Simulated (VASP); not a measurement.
# ZrGeSe (P4/nmm) in VASP: a series of runs, part 2 of 2

VASP 6.6.1. The steps go on from the part before.

### Step 3. Single point, r2SCAN (16.98 Å³/atom)

This run uses another cell than the first one, of 16.98 Å³/atom.

Contents of POSCAR:

```
ZrGeSe
1.0
    3.5724611975      0.0000000000      0.0000000000
    0.0000000000      3.5724611975      0.0000000000
    0.0000000000      0.0000000000      7.9845747666
Zr Ge Se
2 2 2
Direct
    0.0000000000      0.5000000000      0.2646614671
    0.5000000000      0.0000000000      0.7353385329
    0.0000000000      0.0000000000      0.0000000000
    0.5000000000      0.5000000000      0.0000000000
    0.0000000000      0.5000000000      0.6189613400
    0.5000000000      0.0000000000      0.3810386600
```

Contents of INCAR.step1:

```
SYSTEM = ZrGeSe
ALGO     = Normal         ! electronic algorithm
EDIFF    = 1E-4           ! SCF threshold, eV
ENCUT    = 520            ! plane-wave cutoff, eV
GGA      = PE             ! functional
ISMEAR   = 0              ! smearing method
LASPH    = .TRUE.         ! aspherical terms in the spheres
LCHARG   = .FALSE.        ! write CHGCAR
LREAL    = .FALSE.        ! projectors in reciprocal space
LWAVE    = .TRUE.         ! write WAVECAR
NBANDS   = 41             ! bands
NELM     = 60             ! most SCF steps
PREC     = Accurate       ! precision mode
SIGMA    = 0.1            ! smearing width, eV
```

Contents of INCAR.step2:

```
SYSTEM = ZrGeSe
ALGO     = Normal         ! electronic algorithm
EDIFF    = 1E-6           ! SCF threshold, eV
ENCUT    = 520            ! plane-wave cutoff, eV
ISIF     = 2              ! what is computed and relaxed
ISMEAR   = 0              ! smearing method
ISTART   = 1            
LASPH    = .TRUE.         ! aspherical terms in the spheres
LCHARG   = .FALSE.        ! write CHGCAR
LMIXTAU  = .TRUE.       
LREAL    = .FALSE.        ! projectors in reciprocal space
LWAVE    = .FALSE.        ! write WAVECAR
METAGGA  = R2SCAN         ! meta-GGA
NBANDS   = 41             ! bands
NELM     = 60             ! most SCF steps
PREC     = Accurate       ! precision mode
SIGMA    = 0.1            ! smearing width, eV
```

Contents of KPOINTS:

```
k-points
0
G
  10 10 4
  0 0 0
```

Potentials or basis: VASP PAW PBE potentials, release 64 (Zr_sv, Ge_d, Se).

Launch:

```console
> cat potpaw_PBE.64/Zr_sv/POTCAR potpaw_PBE.64/Ge_d/POTCAR potpaw_PBE.64/Se/POTCAR > POTCAR
> cp INCAR.step1 INCAR
> mpirun -np 1 vasp_std > vasp.out
> cp INCAR.step2 INCAR
> mpirun -np 1 vasp_std > vasp.out
```

It took 25 min on 1 thread of Intel Xeon 8259CL, shared host; peak memory 0.38 GiB.

It converged, with:

```
Free energy            : -108.2177 eV
Pressure               : 19.0 GPa
Largest force          : 0.009 eV/Å
Band gap on the k mesh : zero (bands 32 and 33 overlap by 0.23 eV)
```

Forces on the atoms (eV/Å):
```
Zr   0.000  0.000 -0.002
Zr   0.000  0.000  0.002
Ge   0.000  0.000  0.000
Ge   0.000  0.000  0.000
Se   0.000  0.000 -0.009
Se   0.000  0.000  0.009
```

Stress tensor (GPa, compression positive):
```
18.98  0.00  0.00
 0.00 18.98  0.00
 0.00  0.00 18.90
```

Levels at points of the mesh, in eV from the Fermi level:
| k point | band 29 | band 30 | band 31 | band 32 | band 33 | band 34 | band 35 | band 36 |
| --- | --- | --- | --- | --- | --- | --- | --- | --- |
| (0.00, 0.00, 0.00) | -2.72 | -2.05 | -2.05 | -0.97 | 0.00 | 0.24 | 1.24 | 1.40 |
| (0.50, 0.00, 0.00) | -2.29 | -2.29 | -0.87 | -0.87 | 0.71 | 0.71 | 2.24 | 2.24 |
| (0.50, 0.50, 0.00) | -4.14 | -4.14 | -2.78 | -2.78 | 3.18 | 3.18 | 3.28 | 3.28 |
| (0.00, 0.00, 0.50) | -3.06 | -2.97 | -1.96 | -1.96 | 0.53 | 0.94 | 1.27 | 1.39 |
| (0.50, 0.00, 0.50) | -2.20 | -2.20 | -0.56 | -0.56 | 0.88 | 0.88 | 1.88 | 1.88 |
| (0.50, 0.50, 0.50) | -4.08 | -4.08 | -2.76 | -2.76 | 1.67 | 1.67 | 3.18 | 3.18 |

Caveat: the cell stands under pressure; the PAW data sets were made with another functional, which shifts forces and pressure a little.

### Step 4. Single point, r2SCAN (17.56 Å³/atom)

This run uses another cell than the first one, of 17.56 Å³/atom.

Contents of POSCAR:

```
ZrGeSe
1.0
    3.6117037608      0.0000000000      0.0000000000
    0.0000000000      3.6117037608      0.0000000000
    0.0000000000      0.0000000000      8.0783247901
Zr Ge Se
2 2 2
Direct
    0.0000000000      0.5000000000      0.2639976452
    0.5000000000      0.0000000000      0.7360023548
    0.0000000000      0.0000000000      0.0000000000
    0.5000000000      0.5000000000      0.0000000000
    0.0000000000      0.5000000000      0.6197049762
    0.5000000000      0.0000000000      0.3802950238
```

Contents of INCAR.step1:

```
SYSTEM = ZrGeSe
  ALGO = Normal
  EDIFF = 1E-4
  ENCUT = 520
  GGA = PE
  ISMEAR = 0
  LASPH = .TRUE.
  LCHARG = .FALSE.
  LREAL = .FALSE.
  LWAVE = .TRUE.
  NBANDS = 41
  NELM = 60
  PREC = Accurate
  SIGMA = 0.1
```

Contents of INCAR.step2:

```
SYSTEM = ZrGeSe
  ALGO = Normal
  EDIFF = 1E-6
  ENCUT = 520
  ISIF = 2
  ISMEAR = 0
  ISTART = 1
  LASPH = .TRUE.
  LCHARG = .TRUE.
  LELF = .TRUE.
  LMIXTAU = .TRUE.
  LREAL = .FALSE.
  LVHAR = .TRUE.
  LWAVE = .FALSE.
  METAGGA = R2SCAN
  NBANDS = 41
  NELM = 60
  PREC = Accurate
  SIGMA = 0.1
```

KPOINTS is that of step 3.

Potentials or basis: VASP PAW PBE potentials, release 64 (Zr_sv, Ge_d, Se).

Launch:

```console
> cat potpaw_PBE.64/Zr_sv/POTCAR potpaw_PBE.64/Ge_d/POTCAR potpaw_PBE.64/Se/POTCAR > POTCAR
> cp INCAR.step1 INCAR
> mpirun -np 1 vasp_std > vasp.out
> cp INCAR.step2 INCAR
> mpirun -np 1 vasp_std > vasp.out
```

OUTCAR:

```text
SYSTEM = ZrGeSe
   EDIFF = 1E-6
   ENCUT = 520
   ISIF = 2
   ISMEAR = 0
   ISTART = 1
   LASPH = .TRUE.
   LREAL = .FALSE.
   METAGGA = R2SCAN
   NELM = 60
   PREC = Accurate

 ion  position               nearest neighbor table
   1  0.000  0.500  0.264-   6 2.72   6 2.72   6 2.72   6 2.72   4 2.79   4 2.79   3 2.79   3 2.79
                             5 2.87
   2  0.500  0.000  0.736-   5 2.72   5 2.72   5 2.72   5 2.72   4 2.79   3 2.79   3 2.79   4 2.79
[... 1273 lines left out ...]
  -------------------------------------------------------------------------------------
  Total        8.5408162      8.5408162      8.4747774      0.0000000      0.0000000     -0.0000000
  in kB      129.8567129    129.8567129    128.8526431      0.0000000      0.0000000     -0.0000000
  external PRESSURE =     129.5220230 kB  Pullay stress =       0.0000000 kB

 VOLUME and BASIS-vectors are now :
 -----------------------------------------------------------------------------
  energy-cutoff  :      520.00
  volume of cell :      105.38
      direct lattice vectors                 reciprocal lattice vectors
     3.611703761  0.000000000  0.000000000     0.276877636  0.000000000  0.000000000
     0.000000000  3.611703761  0.000000000     0.000000000  0.276877636  0.000000000
     0.000000000  0.000000000  8.078324790     0.000000000  0.000000000  0.123788041

 POSITION                                       TOTAL-FORCE (eV/Angst)
 -----------------------------------------------------------------------------------
      0.00000      1.80585      2.13266         0.000000      0.000000     -0.003093
      1.80585      0.00000      5.94567         0.000000      0.000000      0.003093
      0.00000      0.00000      0.00000         0.000000      0.000000      0.000000
      1.80585      1.80585      0.00000        -0.000000     -0.000000      0.000000
      0.00000      1.80585      5.00618         0.000000      0.000000     -0.011728
      1.80585      0.00000      3.07215         0.000000     -0.000000      0.011728
 -----------------------------------------------------------------------------------
    total drift:                                0.000000      0.000000      0.000000

  FREE ENERGIE OF THE ION-ELECTRON SYSTEM (eV)
  ---------------------------------------------------
  free  energy   TOTEN  =      -108.5626212543 eV

  energy  without entropy=     -108.5558956779  energy(sigma->0) =     -108.55925847
```

Wall time 24 min (1 thread of Intel Xeon 8259CL, shared host); peak memory 0.39 GiB.

Results:

```
Free energy            : -108.5626 eV
Pressure               : 13.0 GPa
Largest force          : 0.012 eV/Å
Band gap on the k mesh : zero (bands 32 and 33 overlap by 0.21 eV)
```

Forces on the atoms (eV/Å):
```
Zr   0.000  0.000 -0.003
Zr   0.000  0.000  0.003
Ge   0.000  0.000  0.000
Ge   0.000  0.000  0.000
Se   0.000  0.000 -0.012
Se   0.000  0.000  0.012
```

Caveat: the cell stands under pressure; the PAW data sets were made with another functional, which shifts forces and pressure a little.

### Step 5. Summary

```csv
cell,gap on the mesh (eV),pressure (GPa),largest force (eV/Å)
"a = 3.650, b = 3.650, c = 9.559 Å, 6 atoms, atomic positions A",none,-1.6,-
"a = 3.572, b = 3.572, c = 7.985 Å, 6 atoms, atomic positions B",none,19.0,0.01
"a = 3.612, b = 3.612, c = 8.078 Å, 6 atoms, atomic positions C",none,13.0,0.01
```

Alike in all rows: task single point; level r2SCAN; potentials or basis VASP PAW PBE potentials, release 64 (Zr_sv, Ge_d, Se); no spin polarisation; k mesh 10 × 10 × 4; cutoff (eV) 520; smearing gaussian 0.1 eV.

Caveats: the PAW data sets were made with another functional, which shifts forces and pressure a little; the cell stands under pressure (at least some runs).

Total energies depend on the potentials used, so only differences within one code and one set of settings carry meaning.
